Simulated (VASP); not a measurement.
## From an unnamed-code input to VASP: CsGeBr3 (strained database structure)

Unnamed-code input

```yaml
crystal:
  lattice:
    - [4.1312781525, 2.3851945534, 3.2489305491]
    - [-4.1312781525, 2.3851945534, 3.2489305491]
    - [0.0, -4.7703891069, 3.2489305491]
  atoms:
    - { symbol: Cs, position: [0.0006834934, 0.0006834934, 0.0006834934] }
    - { symbol: Ge, position: [0.4792999948, 0.4792999948, 0.4792999948] }
    - { symbol: Br, position: [0.0425377014, 0.4977394052, 0.4977394052] }
    - { symbol: Br, position: [0.4977394052, 0.4977394052, 0.0425377014] }
    - { symbol: Br, position: [0.4977394052, 0.0425377014, 0.4977394052] }
kpoints:
  mp_grid: { grid: [4, 4, 4] }
  band_path:
    path:
      - [0.0, 0.0, 0.0]
      - [0.5, 0.5, 0.5]
      - [0.5275505591, 0.4724494409, 0.5]
      - [0.5, -0.4724494409, 0.4724494409]
      - [0.5, 0.0, 0.0]
      - [0.4862247204, -0.4862247204, 0.0]
      - [0.5137752796, 0.0, 0.4862247204]
      - [0.5, 0.0, 0.5]
    npoints: 1
hamiltonian:
  xc: r2scan
scf:
  occupations: { method: fixed }
  n_extra_bands: 5
output:
  forces: true
  stress: true
  eigenvalues: true
```

Which VASP files do the same job?



INCAR

```
LREAL = .FALSE.
ENCUT = 520
IBRION = -1
LWAVE = .FALSE.
METAGGA = R2SCAN
ISMEAR = 0
EDIFF = 1E-7
LELF = .TRUE.
NBANDS = 30
PREC = Accurate
LCHARG = .TRUE.
NELM = 120
ISIF = 2
SIGMA = 0.01
LASPH = .TRUE.
ALGO = Normal
NSW = 0
```

KPOINTS

```
KPOINTS created by Atomic Simulation Environment
0
Gamma
4 4 4
0 0 0
```

KPOINTS_OPT

```
special points
8
Reciprocal
0.0000000000 0.0000000000 0.0000000000 1
0.5000000000 0.5000000000 0.5000000000 1
0.5275505591 0.4724494409 0.5000000000 1
0.5000000000 -0.4724494409 0.4724494409 1
0.5000000000 0.0000000000 0.0000000000 1
0.4862247204 -0.4862247204 0.0000000000 1
0.5137752796 0.0000000000 0.4862247204 1
0.5000000000 0.0000000000 0.5000000000 1
```

POSCAR

```
Cs Ge Br
 1.0000000000000000
     4.1312781524915465    2.3851945534215475    3.2489305491122358
    -4.1312781524915465    2.3851945534215475    3.2489305491122358
     0.0000000000000000   -4.7703891068930950    3.2489305490755283
 Cs  Ge  Br
   1   1   3
Cartesian
 -0.0000000000000000 -0.0000000000000342  0.0066618673420391
  0.0000000000000001 -0.0000000000239656  4.6716371860576702
 -1.8805648542419096 -1.0857446248424163  3.3724435557283274
 -0.0000000000000000  2.1714892496329306  3.3724435557450363
  1.8805648542419096 -1.0857446248424163  3.3724435557283274
```

VASP ran with the recommended PBE PAW datasets (44 valence electrons in the cell). Other inputs would serve too.

|  | unnamed code | VASP |
| --- | --- | --- |
| gap between bands v and c | 1.97 eV | 1.96 eV |
| least direct gap | 1.97 eV | 1.96 eV |
| pressure | -0.3 GPa | -0.3 GPa |

Each program uses its own PAW datasets. VASP's cell holds 44 valence electrons and the unnamed code's 44. The unnamed code's stress includes a Pulay correction; VASP's doesn't.

Run time: the r2SCAN single point behind this (5 atoms in its input) took 5.4 min of wall time on one MPI rank of Intel Xeon Platinum 8488C. The command was `mpirun -np 1 vasp_std`. The host was shared, so the time is rough.
